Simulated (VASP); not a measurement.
## BaMg2As2 (strained database structure), PBE single-point calculation: the unnamed code's output and VASP's

```cif
data_structure
_symmetry_space_group_name_H-M 'P 1'
_symmetry_Int_Tables_number 1
_cell_length_a 4.2701
_cell_length_b 4.2701
_cell_length_c 7.7563
_cell_angle_alpha 90.000
_cell_angle_beta 90.000
_cell_angle_gamma 120.000
_cell_volume 122.48
loop_
_atom_site_label
_atom_site_type_symbol
_atom_site_fract_x
_atom_site_fract_y
_atom_site_fract_z
_atom_site_occupancy
Ba1 Ba 0.00000 0.00000 0.00000 1
Mg1 Mg 0.66667 0.33333 0.37962 1
Mg2 Mg 0.33333 0.66667 0.62038 1
As1 As 0.66667 0.33333 0.72598 1
As2 As 0.33333 0.66667 0.27402 1
```

The unnamed code printed

```
SCF 1 converged in 7 iterations: F = -19513.913958 eV  dr2 = 2.14e-8
  greatest PAW one-centre occupation: 1.000 electrons in one spin orbital (limit 2), on the Mg atom at site 2 (counted from 0), in its partial waves of l = 0
NSCF: frozen V_eff on 7 k-points
SCF converged after 7 iterations
Free energy (F): -19513.913958 eV
Harris-Foulkes:  -19513.913958 eV  (|F-HF|=3.52e-9)
Internal energy: -19513.913958 eV  (E = F + TS)
E sigma→0 (E₀):  -19513.913958 eV
Fermi energy:    8.681024 eV
--- Per-component energies (eV) ---
  E_band       = -1178.897948
  E_kinetic    = 534.308803
  E_local      = -7675.136685  (includes V_loc(G=0)·N_el)
  E_nonlocal   = -1093.102829
  E_hartree    = 3528.557566
  E_xc         = -389.086492
  E_vxc        = -375.186291  (∫ρ·V_xc dr)
  E_paw        = -9480.808031  (= ΣΔE_a)
  E_vpaw       = 373.106096  (= ΣTr[D̂ρ^β])
  E_aug_tail   = 0.000011  (compensation charges beyond the density's cutoff)
  E_ewald      = -4938.646302
  E_smearing   = -0.000000  (= −TS)
  E_closure    = -0.000000  (closes the sum)
  Σ components = -19513.913958   (vs F -19513.913958, Δ=0.00e0)
--- Forces (eV/Å), atoms counted from 1 ---
  atom   1  Ba     0.00000000     0.00000000     0.00000000
  atom   2  Mg     0.00000000    -0.00000000    -0.00431816
  atom   3  Mg    -0.00000000     0.00000000     0.00431816
  atom   4  As     0.00000000    -0.00000000     0.17171563
  atom   5  As    -0.00000000     0.00000000    -0.17171563
  max |Σ_I F_I| component: 2.78e-17 eV/Å
--- Stress (GPa, compression-positive) ---
        7.800893      -0.000000       0.000000
        0.000000       7.800893      -0.000000
        0.000000      -0.000000       3.773248
  P = ⅓ Tr σ = 6.4583 GPa (64.583 kbar)
--- Band table (eV; the first three rows and the last of 24) ---
  k-point 0: bands = ["-66.8692", "-66.8669", "-33.6351", "-33.6244", "-33.6244", "-33.6240", "-33.6148", "-33.6148", "-25.7409", "-25.7407", "-25.7381", "-25.7381", "-25.7379", "-25.7379", "-25.7261", "-25.7261", "-25.7261", "-25.7261", "-18.9397", "-4.6469", "-3.9946", "-3.9946", "-2.3092", "-0.9712", "4.4578", "7.3815", "7.3815", "7.9693", "8.2257", "8.2257", "9.6490", "10.8911", "10.8954", "11.5866", "11.5866"]
  k-point 1: bands = ["-66.8692", "-66.8669", "-33.6351", "-33.6244", "-33.6244", "-33.6240", "-33.6148", "-33.6148", "-25.7409", "-25.7407", "-25.7381", "-25.7381", "-25.7379", "-25.7379", "-25.7261", "-25.7261", "-25.7261", "-25.7261", "-18.9397", "-4.6691", "-3.9946", "-3.9946", "-2.1254", "-1.1890", "4.7787", "7.1202", "7.4735", "7.4735", "8.0647", "8.0647", "10.3410", "10.9643", "11.2277", "11.4860", "11.4860"]
  k-point 2: bands = ["-66.8692", "-66.8669", "-33.6351", "-33.6244", "-33.6244", "-33.6240", "-33.6148", "-33.6148", "-25.7410", "-25.7407", "-25.7381", "-25.7381", "-25.7379", "-25.7379", "-25.7261", "-25.7261", "-25.7261", "-25.7261", "-18.9397", "-4.6904", "-3.9945", "-3.9945", "-1.7077", "-1.6391", "5.3088", "6.2990", "7.6742", "7.6742", "7.8005", "7.8005", "10.3980", "11.3869", "11.3992", "11.3992", "11.9786"]
  k-point 23: bands = ["-66.8680", "-66.8680", "-33.6333", "-33.6333", "-33.6264", "-33.6163", "-33.6163", "-33.6135", "-25.7405", "-25.7405", "-25.7383", "-25.7383", "-25.7382", "-25.7382", "-25.7260", "-25.7259", "-25.7259", "-25.7259", "-18.8748", "-4.5438", "-4.5438", "-4.1945", "-1.1725", "-1.1725", "5.0609", "5.0609", "5.7417", "6.1082", "6.6618", "6.6618", "10.7070", "10.7070", "12.2357", "12.7961", "14.1413"]
```

The two codes use different PAW datasets and cutoffs. VASP's cell holds 24 valence electrons and the unnamed code's 60. The unnamed code's stress includes a Pulay correction; VASP's doesn't.

Task: What does VASP give for the same cell and level of theory?

Result: gap between bands v and c 0.85 eV; least direct gap 1.35 eV; pressure 6.9 GPa; largest force 0.10 eV/Å.

From OUTCAR

```
k-points           NKPTS =     24   k-points in BZ     NKDIM =     24   number of bands    NBANDS=     20

   NELECT =      24.0000    total number of electrons

   dimension x,y,z NGX =    32 NGY =   32 NGZ =   60
   dimension x,y,z NGXF=    64 NGYF=   64 NGZF=  120

  energy-cutoff  :      520.00
  volume of cell :      122.48
      direct lattice vectors                 reciprocal lattice vectors
     4.270066083  0.000000000  0.000000000     0.234188413  0.135208743  0.000000000
    -2.135033041  3.697985704  0.000000000    -0.000000000  0.270417487  0.000000000
     0.000000000  0.000000000  7.756270172     0.000000000  0.000000000  0.128927948

 k-points in reciprocal lattice and weights: KPOINTS created by Atomic Simulation Env
   0.00000000  0.00000000  0.00000000       0.007
   0.16666667 -0.00000000  0.00000000       0.042
   0.33333333  0.00000000  0.00000000       0.042
   0.50000000  0.00000000  0.00000000       0.021
   0.16666667  0.16666667  0.00000000       0.042
   0.33333333  0.16666667  0.00000000       0.083
   0.33333333  0.33333333  0.00000000       0.014
   0.00000000  0.00000000  0.25000000       0.014
   ...

 E-fermi :   3.5585

 k-point     1 :       0.0000    0.0000    0.0000
  band No.  band energies     occupation
      1     -24.1467      2.00000
      2      -9.8304      2.00000
      3      -9.1977      2.00000
      4      -9.1977      2.00000
      5      -7.4318      2.00000
      6      -6.1002      2.00000
      7      -0.6866      2.00000
      8       2.2481      2.00000
      9       2.2481      2.00000
     10       2.8908      2.00000
     11       3.1471      2.00000
     12       3.1471      2.00000
     13       4.4953      0.00000
     14       5.7524      0.00000
     15       5.8559      0.00000
     16       6.4204      0.00000
     17       6.4204      0.00000
     18       6.8932      0.00000
     19       6.8932      0.00000
     20       8.3253      0.00000

 k-point     2 :       0.1667   -0.0000    0.0000
  band No.  band energies     occupation
      1     -24.1325      2.00000
      2      -9.7419      2.00000
      3      -9.4332      2.00000
      4      -9.2359      2.00000
      5      -7.1760      2.00000
      6      -6.1456      2.00000
      7      -0.3773      2.00000
      8       1.4186      2.00000
      9       1.8141      2.00000
     10       2.1570      2.00000
     11       2.5555      2.00000
     12       2.7887      2.00000
     13       4.8825      0.00000
     14       5.5318      0.00000
     15       6.6989      0.00000
     16       6.7912      0.00000
     17       7.1278      0.00000
     18       7.4422      0.00000
     19       7.6263      0.00000
     20       8.4064      0.00000

 k-point     3 :       0.3333    0.0000    0.0000
  band No.  band energies     occupation
      1     -24.1041      2.00000
      2      -9.8285      2.00000
      3      -9.5355      2.00000
      4      -9.3106      2.00000
      5      -6.6911      2.00000
      6      -6.2440      2.00000
      7      -0.2515      2.00000
      8       0.1750      2.00000
      9       1.1546      2.00000
     10       1.9203      2.00000
     11       1.9673      2.00000
     12       2.2568      2.00000
     13       4.3238      0.00000
     14       6.1743      0.00000
     15       7.0564      0.00000
     16       7.3846      0.00000
     17       7.6715      0.00000
     18       8.2084      0.00000
     19       8.4446      0.00000
     20       9.1835      0.00000

 k-point     4 :       0.5000    0.0000    0.0000
  band No.  band energies     occupation
      1     -24.0897      2.00000
      2      -9.9941      2.00000
      3      -9.4283      2.00000
      4      -9.3471      2.00000
      5      -6.4758      2.00000
      6      -6.2545      2.00000
      7      -0.8795      2.00000
      8       0.0509      2.00000
      9       1.3596      2.00000
     10       1.6403      2.00000
     11       1.8840      2.00000
     12       2.0307      2.00000
     13       3.9943      0.00000
     14       6.2065      0.00000
     15       6.9615      0.00000
     16       7.4582      0.00000
     17       8.4548      0.00000
     18       8.7948      0.00000
     19       8.8291      0.00000
     20       9.2501      0.00000

 ...

  Total        6.2806131      6.2806131      3.2166804     -0.0000000     -0.0000000     -0.0000000
  in kB       82.1598939     82.1598939     42.0790317     -0.0000000     -0.0000000     -0.0000000
  external PRESSURE =      68.7996065 kB  Pullay stress =       0.0000000 kB

 POSITION                                       TOTAL-FORCE (eV/Angst)
 -----------------------------------------------------------------------------------
      0.00000      0.00000      0.00000         0.000000      0.000000      0.000000
      2.13503      1.23266      2.94442        -0.000000      0.000000      0.005458
     -0.00000      2.46532      4.81185         0.000000     -0.000000     -0.005458
      2.13503      1.23266      5.63093        -0.000000      0.000000      0.102215
     -0.00000      2.46532      2.12534         0.000000     -0.000000     -0.102215
 -----------------------------------------------------------------------------------
    total drift:                                0.000000      0.000000     -0.000000

  FREE ENERGIE OF THE ION-ELECTRON SYSTEM (eV)
  ---------------------------------------------------
  free  energy   TOTEN  =       -18.6544563492 eV

  energy  without entropy=      -18.6544563491  energy(sigma->0) =      -18.65445635
```

Cost: the PBE single point behind this (5 atoms in its input) took 61 s on one MPI rank of Intel Xeon Platinum 8488C. Command: `mpirun -np 1 vasp_std`. The host was shared with other jobs.
